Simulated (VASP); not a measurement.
# CsSrF3 (P1) in VASP: further runs

The runs below take CsSrF3 through single point, with PBEsol.

Program: VASP 6.6.1. These are calculated values, not measurements. Logs are shortened: lines on timing, memory, paths and dates and some standing lists are left out, and cuts for length are marked.

**1. The cell of the first run**

The typed cell holds 10 atoms: a = 9.526 Å, b = 4.763 Å, c = 4.763 Å, α = 90.00°, β = 90.00°, γ = 90.00°.

**2. Single point, PBEsol**

INCAR

```
PREC = Accurate
ENCUT = 520
EDIFF = 1E-6
ISMEAR = -1
SIGMA = 0.1
LREAL = False
LASPH = True
NELM = 120
ALGO = Normal
ISIF = 2
LWAVE = False
LCHARG = True
GGA = PS
LELF = True
LVHAR = True
NBANDS = 51
GGA_COMPAT = False
```

KPOINTS

```
Automatic mesh
0
Gamma
  1 2 2
```

POSCAR

```
CsSrF3
1.0
    9.5264940000      0.0000000000      0.0000000000
    0.0000000000      4.7632470000      0.0000000000
    0.0000000000      0.0000000000      4.7632470000
Cs Sr F
2 2 6
Direct
   -0.0013246216      0.0123831496     -0.0097803032
    0.4956055187      0.0179203388     -0.0037516425
    0.2510391546      0.4682047771      0.5033654564
    0.7317441233      0.4633765580      0.4761174468
   -0.0031937248      0.4848927633      0.5166123025
    0.2605199772      0.0414542853      0.6424865223
    0.2642203942      0.5228009381      0.0239445907
    0.5126296201      0.5418100300      0.4989382243
    0.7222260361     -0.0286187132      0.4808598000
    0.7641565722      0.4823062923      0.0106523974
```

Potentials or basis: VASP PAW PBE potentials, release 64 (Cs_sv, Sr_sv, F).

Run with:

```
$ cat potpaw_PBE.64/Cs_sv/POTCAR potpaw_PBE.64/Sr_sv/POTCAR potpaw_PBE.64/F/POTCAR > POTCAR
$ mpirun -np 1 vasp_std > vasp.out
```

OUTCAR:

```text
PREC = Accurate
   ENCUT = 520
   EDIFF = 1E-6
   ISMEAR = -1
   LREAL = False
   LASPH = True
   NELM = 120
   ISIF = 2
   GGA = PS

 ion  position               nearest neighbor table
   1  0.999  0.012  0.990-   3 3.98   4 4.05   3 4.06   4 4.13
   2  0.496  0.018  0.996-   4 3.85   3 3.94   4 3.96   3 3.98
   3  0.251  0.468  0.503-   6 2.14   7 2.30   5 2.42   7 2.50   8 2.52   6 2.81   2 3.94   2 3.98
                             1 3.98   1 4.06   4 4.58   4 4.95
   4  0.732  0.463  0.476-   8 2.12  10 2.24   9 2.35   9 2.42   5 2.53  10 2.57   2 3.85   2 3.96
                             1 4.05   1 4.13   3 4.58   3 4.95
   5  0.997  0.485  0.517-   3 2.42   4 2.53
   6  0.261  0.041  0.642-   3 2.14   3 2.81
   7  0.264  0.523  0.024-   3 2.30   3 2.50
   8  0.513  0.542  0.499-   4 2.12   3 2.52
   9  0.722  0.971  0.481-   4 2.35   4 2.42
  10  0.764  0.482  0.011-   4 2.24   4 2.57

  LATTYP: Found a simple tetragonal cell.
 ALAT       =     4.7632470000
 C/A-ratio  =     2.0000000000

  Lattice vectors:

 A1 = (   0.0000000000,   4.7632470000,   0.0000000000)
 A2 = (   0.0000000000,   0.0000000000,   4.7632470000)
 A3 = (   9.5264940000,   0.0000000000,   0.0000000000)

Analysis of symmetry for initial positions (statically):
=====================================================================
 Subroutine PRICEL returns:
 Original cell was already a primitive cell.

 Routine SETGRP: Setting up the symmetry group for a
 simple tetragonal supercell.

 Subroutine GETGRP returns: Found  1 space group operations
 (whereof  1 operations were pure point group operations)
 out of a pool of 16 trial point group operations.

The static configuration has the point symmetry C_1 .

Analysis of symmetry for dynamics (positions and initial velocities):
=====================================================================
 Subroutine PRICEL returns:
 Original cell was already a primitive cell.

 Routine SETGRP: Setting up the symmetry group for a
 simple tetragonal supercell.

 Subroutine GETGRP returns: Found  1 space group operations
 (whereof  1 operations were pure point group operations)
 out of a pool of 16 trial point group operations.

The dynamic configuration has the point symmetry C_1 .

 Subroutine INISYM returns: Found  1 space group operations
 (whereof  1 operations are pure point group operations),
 and found     1 'primitive' translations

----------------------------------------------------------------------------------------

                                     Primitive cell

  volume of cell :     216.1421

  direct lattice vectors                    reciprocal lattice vectors
     9.526494000  0.000000000  0.000000000     0.104970412  0.000000000  0.000000000
     0.000000000  4.763247000  0.000000000     0.000000000  0.209940824  0.000000000
     0.000000000  0.000000000  4.763247000     0.000000000  0.000000000  0.209940824

  length of vectors
     9.526494000  4.763247000  4.763247000     0.104970412  0.209940824  0.209940824

  position of ions in fractional coordinates (direct lattice)
     0.998675378  0.012383150  0.990219697
     0.495605519  0.017920339  0.996248358
     0.251039155  0.468204777  0.503365456
     0.731744123  0.463376558  0.476117447
     0.996806275  0.484892763  0.516612303
     0.260519977  0.041454285  0.642486522
     0.264220394  0.522800938  0.023944591
     0.512629620  0.541810030  0.498938224
     0.722226036  0.971381287  0.480859800
     0.764156572  0.482306292  0.010652397

  ion indices of the primitive-cell ions
   primitive index   ion index
                 1           1
                 2           2
                 3           3
                 4           4
                 5           5
                 6           6
                 7           7
                 8           8
                 9           9
                10          10

----------------------------------------------------------------------------------------

 KPOINTS: Automatic mesh

Automatic generation of k-mesh.
 Grid dimensions read from file:
 generate k-points for:    1    2    2

 Generating k-lattice:

  Cartesian coordinates                     Fractional coordinates (reciprocal lattice)
     0.104970412  0.000000000  0.000000000     1.000000000  0.000000000  0.000000000
     0.000000000  0.104970412  0.000000000     0.000000000  0.500000000  0.000000000
     0.000000000  0.000000000  0.104970412     0.000000000  0.000000000  0.500000000

  Length of vectors
     0.104970412  0.104970412  0.104970412

  Shift w.r.t. Gamma in fractional coordinates (k-lattice)
     0.000000000  0.000000000  0.000000000

 Subroutine IBZKPT returns following result:
 ===========================================

 Found      4 irreducible k-points:

 Following reciprocal coordinates:
            Coordinates               Weight
  0.000000  0.000000  0.000000      1.000000
  0.000000  0.500000  0.000000      1.000000
[... 33 lines left out ...]
   EMIN   =  10.00;   EMAX   =-10.00  energy-range for DOS
   EFERMI =   0.00;   METHOD = LEGACY
   ISMEAR =    -1;   SIGMA  =   0.10  broadening in eV -4-tet -1-fermi 0-gaus
   EFERMI_NEDOS =   21; number of points for ismear=-14 and -15
   IALGO  =     38    algorithm
   IMIX   =      4    mixing-type and parameters
     AMIX     =   0.40;   BMIX     =  1.00
     AMIX_MAG =   1.60;   BMIX_MAG =  1.00
  volume/ion in A,a.u.               =      21.61       145.86
  Fermi-wavevector in a.u.,A,eV,Ry     =   1.175416  2.221215 18.797858  1.381604
  Thomas-Fermi vector in A             =   2.311797
   LORBIT       =      0    0 simple, 1 ext, 2 COOP (PROOUT), +10 PAW based schemes
   GGA     = PS    functional components
   LHFCALC =     F    Hartree Fock is set to
   AEXX    =    0.0000 exact exchange contribution
   IVDW    =     0    specifies the selected vdW correction
   LEPSILON=     F    determine dielectric tensor
   LRPA    =     F    only Hartree local field effects (RPA)
 non-spin polarized calculation
  energy-cutoff  :      520.00
  volume of cell :      216.14
 maximum number of plane-waves:      5851
 NGX is ok and might be reduce to    70
   NGX = 35   NGY = 17   NGZ = 17

 number of electron      79.9999969 magnetization

 Free energy of the ion-electron system (eV)
  ---------------------------------------------------
  ext. energy  EPLUGINS =         0.00000000
  ---------------------------------------------------
  free energy    TOTEN  =       -50.38830401 eV

  energy without entropy =      -50.38830401  energy(sigma->0) =      -50.38830401

 E-fermi :   0.5653     XC(G=0):  -8.7203

 val. band max:       -1.9702366389   @ k =   0.0000   0.0000   0.0000
 cond. band min:       3.7902846135   @ k =   0.0000   0.0000   0.0000
 fundamental gap:      5.7605212525
 Fermi energy:         0.5653134543

 k-point     1 :       0.0000    0.0000    0.0000
  band No.  band energies     occupation
      1     -32.5088      2.00000
      2     -31.7261      2.00000
      3     -21.6961      2.00000
      4     -21.6124      2.00000
      5     -21.2006      2.00000
      6     -20.9235      2.00000
[... 43 lines left out ...]
     50       7.5831      0.00000
     51       7.6692      0.00000

 k-point     2 :       0.0000    0.5000    0.0000
  band No.  band energies     occupation
      1     -32.5022      2.00000
      2     -31.7156      2.00000
      3     -21.8034      2.00000
      4     -21.6021      2.00000
      5     -21.1818      2.00000
      6     -20.9909      2.00000
[... 43 lines left out ...]
     50       7.6666      0.00000
     51       7.8938      0.00000

 k-point     3 :       0.0000    0.0000    0.5000
  band No.  band energies     occupation
      1     -32.4998      2.00000
      2     -31.7165      2.00000
      3     -21.7461      2.00000
      4     -21.5953      2.00000
      5     -21.3133      2.00000
      6     -21.0684      2.00000
[... 43 lines left out ...]
     50       7.5684      0.00000
     51       7.8568      0.00000

 k-point     4 :       0.0000    0.5000    0.5000
  band No.  band energies     occupation
      1     -32.4933      2.00000
      2     -31.7061      2.00000
      3     -21.7998      2.00000
      4     -21.5972      2.00000
      5     -21.3549      2.00000
      6     -21.0539      2.00000
[... 43 lines left out ...]
     50       8.0606      0.00000
     51       8.6111      0.00000

------------------------ aborting loop because EDIFF is reached ----------------------------------------

  FORCE on cell =-STRESS in cart. coord.  units (eV):
  Direction    XX          YY          ZZ          XY          YZ          ZX
  --------------------------------------------------------------------------------------
  -------------------------------------------------------------------------------------
  Total        2.4796936      1.9080659      1.2203832     -0.7222673     -1.2345789     -0.1870342
  in kB       18.3810067     14.1437527      9.0462274     -5.3538874     -9.1514547     -1.3864117
  external PRESSURE =      13.8569956 kB  Pullay stress =       0.0000000 kB

 VOLUME and BASIS-vectors are now :
 -----------------------------------------------------------------------------
  energy-cutoff  :      520.00
  volume of cell :      216.14
      direct lattice vectors                 reciprocal lattice vectors
     9.526494000  0.000000000  0.000000000     0.104970412  0.000000000  0.000000000
     0.000000000  4.763247000  0.000000000     0.000000000  0.209940824  0.000000000
     0.000000000  0.000000000  4.763247000     0.000000000  0.000000000  0.209940824

 POSITION                                       TOTAL-FORCE (eV/Angst)
 -----------------------------------------------------------------------------------
      9.51388      0.05898      4.71666        -0.276470     -0.127714     -0.034155
      4.72138      0.08536      4.74538         0.285391     -0.263973      0.045888
      2.39152      2.23017      2.39765        -0.086374      2.044940      0.382116
      6.97096      2.20718      2.26787         2.326295      0.134578      0.964423
      9.49607      2.30966      2.46075         0.253987     -0.016171     -0.038620
      2.48184      0.19746      3.06032        -0.098521     -1.850975     -0.130602
      2.51709      2.49023      0.11405         0.015818      0.039108     -0.329013
      4.88356      2.58077      2.37657        -2.515898      0.095161      0.122493
      6.88028      4.62693      2.29045         0.072235      0.030029      0.066810
      7.27973      2.29734      0.05074         0.023535     -0.084984     -1.049340
 -----------------------------------------------------------------------------------
    total drift:                               -0.001636     -0.002421     -0.000381

  FREE ENERGIE OF THE ION-ELECTRON SYSTEM (eV)
  ---------------------------------------------------
  free  energy   TOTEN  =       -50.3883040055 eV

  energy  without entropy=      -50.3883040055  energy(sigma->0) =      -50.38830401
```

Run time: 27 s. Hardware: 1 thread of Intel Xeon 6975P-C (Granite Rapids), shared host; peak memory 0.3 GiB.

What came out:

```
Free energy            : -50.3883 eV
Pressure               : 1.4 GPa
Largest force          : 2.522 eV/Å
Band gap on the k mesh : 5.76 eV
```

Forces on the atoms (eV/Å):
```
Cs  -0.276 -0.128 -0.034
Cs   0.285 -0.264  0.046
Sr  -0.086  2.045  0.382
Sr   2.326  0.135  0.964
F    0.254 -0.016 -0.039
F   -0.099 -1.851 -0.131
F    0.016  0.039 -0.329
F   -2.516  0.095  0.122
F    0.072  0.030  0.067
F    0.024 -0.085 -1.049
```

Stress tensor (GPa, compression positive):
```
 1.84 -0.54 -0.14
-0.54  1.41 -0.92
-0.14 -0.92  0.90
```

Levels at points of the mesh, in eV from the valence-band top:
| k point | band 37 | band 38 | band 39 | band 40 | band 41 | band 42 | band 43 | band 44 |
| --- | --- | --- | --- | --- | --- | --- | --- | --- |
| (0.00, 0.00, 0.00) | -0.34 | -0.26 | -0.06 | 0.00 | 5.76 | 7.21 | 7.39 | 7.51 |
| (0.00, 0.50, 0.00) | -0.35 | -0.31 | -0.14 | -0.06 | 7.07 | 7.74 | 7.86 | 8.14 |
| (0.00, 0.00, 0.50) | -0.33 | -0.24 | -0.17 | -0.01 | 7.15 | 7.76 | 8.23 | 8.40 |
| (0.00, 0.50, 0.50) | -0.29 | -0.15 | -0.13 | -0.08 | 7.44 | 7.69 | 8.11 | 8.22 |

Caveat: the k points lie up to 0.66 Å⁻¹ apart; the PAW data sets were made with another functional, which shifts forces and pressure a little; spin-orbit coupling is left out, which moves the levels of the heavy elements.

**3. Single point, PBEsol**

INCAR

```
PREC     = Accurate       # precision mode
ENCUT    = 520            # plane-wave cutoff, eV
EDIFF    = 1E-6           # SCF threshold, eV
ISMEAR   = -1             # smearing method
SIGMA    = 0.1            # smearing width, eV
LREAL    = False          # projectors in reciprocal space
LASPH    = True           # aspherical terms in the spheres
NELM     = 120            # most SCF steps
ALGO     = Normal         # electronic algorithm
ISIF     = 2              # what is computed and relaxed
LWAVE    = False          # write WAVECAR
LCHARG   = False          # write CHGCAR
GGA      = PS             # functional
NBANDS   = 51             # bands
GGA_COMPAT= False
```

KPOINTS

```
regular mesh
0
Gamma
  1 2 2
```

POSCAR

```
CsSrF3
1.0
    9.5264940000      0.0000000000      0.0000000000
    0.0000000000      4.7632470000      0.0000000000
    0.0000000000      0.0000000000      4.7632470000
Cs Sr F
2 2 6
Direct
   -0.0074141652     -0.0025369249     -0.0242460658
    0.4845651506      0.0226996417     -0.0068988654
    0.2487541587      0.4611144457      0.5179298911
    0.7273982433      0.4388791931      0.4694518256
    0.0213985334      0.5270707146      0.5335480188
    0.2617572635     -0.0075820129      0.7597055118
    0.2920183438      0.5471509246      0.0593397739
    0.4857908901      0.5232099028      0.4959944340
    0.7068198437     -0.0424216926      0.4675218396
    0.7749733533      0.4488719565      0.0020196307
```

Potentials or basis: VASP PAW PBE potentials, release 64 (Cs_sv, Sr_sv, F).

Run with:

```
$ cat potpaw_PBE.64/Cs_sv/POTCAR potpaw_PBE.64/Sr_sv/POTCAR potpaw_PBE.64/F/POTCAR > POTCAR
$ mpirun -np 1 vasp_std > vasp.out
```

Wall time 28 s (1 thread of Intel Xeon 6975P-C (Granite Rapids), shared host); peak memory 0.29 GiB.

The run converged. Its results:

```yaml
Free_energy: -49.7506 eV
Pressure: 1.6 GPa
Largest_force: 2.368 eV/Å
Band_gap_on_the_k_mesh: 5.14 eV
```

Forces in eV/Å, atoms in the order of the input:
```
Cs  -0.246 -0.292  0.089
Cs   1.391 -0.189  0.676
Sr   0.966  0.118  1.277
Sr   0.279  0.890  0.836
F   -1.691  0.072 -0.092
F   -1.513  0.287 -1.799
F   -0.333 -0.426 -0.519
F    0.756 -0.153  0.173
F    0.289 -0.280  0.129
F    0.101 -0.028 -0.769
```

Stress tensor (GPa, compression positive):
```
 5.07 -0.03  0.81
-0.03 -0.81 -0.71
 0.81 -0.71  0.60
```

Levels at points of the mesh, in eV from the valence-band top:
```
           k point  band 36  band 37  band 38  band 39  band 40  band 41  band 42  band 43  band 44  band 45
(0.00, 0.00, 0.00)    -0.64    -0.56    -0.48    -0.22     0.00     5.14     6.69     6.89     7.50     7.62
(0.00, 0.50, 0.00)    -0.60    -0.48    -0.38    -0.23    -0.12     6.32     7.21     7.46     8.04     8.06
(0.00, 0.00, 0.50)    -0.78    -0.59    -0.31    -0.21    -0.05     6.50     7.37     7.68     7.95     8.07
(0.00, 0.50, 0.50)    -0.66    -0.57    -0.35    -0.25    -0.20     6.81     7.06     7.74     7.96     8.05
```

Caveat: the k points lie up to 0.66 Å⁻¹ apart; the PAW data sets were made with another functional, which shifts forces and pressure a little; spin-orbit coupling is left out, which moves the levels of the heavy elements.

**4. Single point, PBEsol**

INCAR

```
SYSTEM = CsSrF3
  ALGO = Normal
  EDIFF = 1E-6
  ENCUT = 520
  GGA = PS
  GGA_COMPAT = .False.
  ISIF = 2
  ISMEAR = -1
  LASPH = .True.
  LCHARG = .False.
  LREAL = .False.
  LWAVE = .False.
  NBANDS = 51
  NELM = 120
  PREC = Accurate
  SIGMA = 0.1
```

KPOINTS

```
k-points
0
Gamma
  1 2 2
  0 0 0
```

POSCAR

```
CsSrF3
1.0
    9.5264940000      0.0000000000      0.0000000000
    0.0000000000      4.7632470000      0.0000000000
    0.0000000000      0.0000000000      4.7632470000
Cs Sr F
2 2 6
Direct
   -0.0194388408     -0.0320818971     -0.0400802226
    0.4754350341      0.0167129691     -0.0068297949
    0.2451717284      0.4469705224      0.5533374608
    0.7192013137      0.4123388940      0.4735381138
    0.0200967953      0.5994473938      0.5104293353
    0.2302140746     -0.0353851060      0.7804048373
    0.3076208309      0.5217363282      0.0808160904
    0.4807601831      0.4819962097      0.5157765281
    0.7133519425     -0.0939355024      0.4497327138
    0.7953957668      0.4377352256     -0.0482051424
```

Run with:

```
$ cat potpaw_PBE.64/Cs_sv/POTCAR potpaw_PBE.64/Sr_sv/POTCAR potpaw_PBE.64/F/POTCAR > POTCAR
$ mpirun -np 1 vasp_std > vasp.out
```

Run time: 25 s. Hardware: 1 thread of Intel Xeon 6975P-C (Granite Rapids), shared host; peak memory 0.3 GiB.

The run converged. Its results:

```
Free energy            : -49.6996 eV
Pressure               : 1.0 GPa
Largest force          : 1.532 eV/Å
Band gap on the k mesh : 5.34 eV
```

Forces in eV/Å, atoms in the order of the input:
```
Cs  -0.889 -0.357  0.581
Cs   0.744 -0.317  0.372
Sr  -0.456  0.358  0.760
Sr   1.093  0.442 -0.190
F   -0.650 -0.315 -0.348
F    0.356  0.392 -1.438
F   -0.340 -0.434 -0.327
F    0.825 -0.173  0.272
F   -0.084  0.517  0.004
F   -0.599 -0.113  0.315
```

Stress tensor (GPa, compression positive):
```
 4.97 -0.56  0.54
-0.56 -0.91 -0.35
 0.54 -0.35 -1.01
```

Levels at points of the mesh, in eV from the valence-band top:
| k point | band 37 | band 38 | band 39 | band 40 | band 41 | band 42 | band 43 | band 44 |
| --- | --- | --- | --- | --- | --- | --- | --- | --- |
| (0.00, 0.00, 0.00) | -0.41 | -0.33 | -0.26 | 0.00 | 5.34 | 6.69 | 7.10 | 7.64 |
| (0.00, 0.50, 0.00) | -0.44 | -0.33 | -0.14 | -0.07 | 6.61 | 7.21 | 7.30 | 8.07 |
| (0.00, 0.00, 0.50) | -0.41 | -0.26 | -0.20 | -0.08 | 6.82 | 7.36 | 7.67 | 7.86 |
| (0.00, 0.50, 0.50) | -0.34 | -0.28 | -0.19 | -0.10 | 7.06 | 7.30 | 7.45 | 7.84 |

Caveat: the k points lie up to 0.66 Å⁻¹ apart; the PAW data sets were made with another functional, which shifts forces and pressure a little; spin-orbit coupling is left out, which moves the levels of the heavy elements.

**5. Summary**

```tsv
cell	gap on the mesh (eV)	pressure (GPa)	largest force (eV/Å)
as given, atomic positions A	5.76	1.4	2.52
as given, atomic positions B	5.14	1.6	2.37
as given, atomic positions C	5.34	1.0	1.53
```

Alike in all rows: task single point; level PBEsol; potentials or basis VASP PAW PBE potentials, release 64 (Cs_sv, Sr_sv, F); no spin polarisation; k mesh 1 × 2 × 2; cutoff (eV) 520; smearing fermi-dirac 0.1 eV.

Caveats: all runs use coarse meshes; the PAW data sets were made with another functional, which shifts forces and pressure a little; spin-orbit coupling is left out, which moves the levels of the heavy elements.

Absolute energies hang on the potentials; compare differences alone.
